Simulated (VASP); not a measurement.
# FeO: Mössbauer parameters, 5 variants

FeO, Fm-3m (no. 225), 2 atoms in the cell. PBE, Moessbauer parameters; PAW potentials Fe, O (PBE set).

| Cell | Quadrupole splitting of Fe (mm/s) | Contact field of Fe (T) |
|---|---|---|
| as given | 0.000 | -18.0 |
| last atom moved along z (Å) = 0.01 | -0.001 | -18.0 |
| last atom moved along z (Å) = 0.02 | -0.006 | -18.0 |
| last atom moved along z (Å) = 0.05 | -0.035 | -17.9 |
| last atom moved along z (Å) = 0.1 | -0.095 | -17.9 |

Limits: The run is of a ferromagnetic state, which has no gap here; the crystal's own order may differ; these potentials hold the 3s shell of Fe in the core; contact fields depend strongly on where it sits.

## Input of the first row

INCAR:
```
GGA = PE
PREC = Accurate
ENCUT = 600
EDIFF = 1E-7
LREAL = False
LASPH = True
ALGO = Normal
NELM = 120
LWAVE = False
LCHARG = False
ISMEAR = 0
SIGMA = 0.02
ISPIN = 2
MAGMOM = 3 0
LORBIT = 11
LMAXMIX = 4
KPAR = 2
LEFG = True
QUAD_EFG = 160 -25.58
LHYPERFINE = True
NGYROMAG = 1.3789 -5.7742
```

KPOINTS:
```
k-points
0
Gamma
  10 10 10
```

POSCAR:
```
FeO
1.0
    0.0000000000      2.1554000000      2.1554000000
    2.1554000000      0.0000000000      2.1554000000
    2.1554000000      2.1554000000      0.0000000000
Fe O
1 1
Direct
    0.0000000000      0.0000000000      0.0000000000
    0.5000000000      0.5000000000      0.5000000000
```

Commands:
```
cat potpaw_PBE.64/Fe/POTCAR potpaw_PBE.64/O/POTCAR > POTCAR
mpirun -np 2 vasp_std > vasp.out
```

VASP 6.6.1 took 59 s on 2 cores (Intel Xeon Platinum 8259CL @ 2.50GHz (Skylake/Cascade Lake)), a shared host.
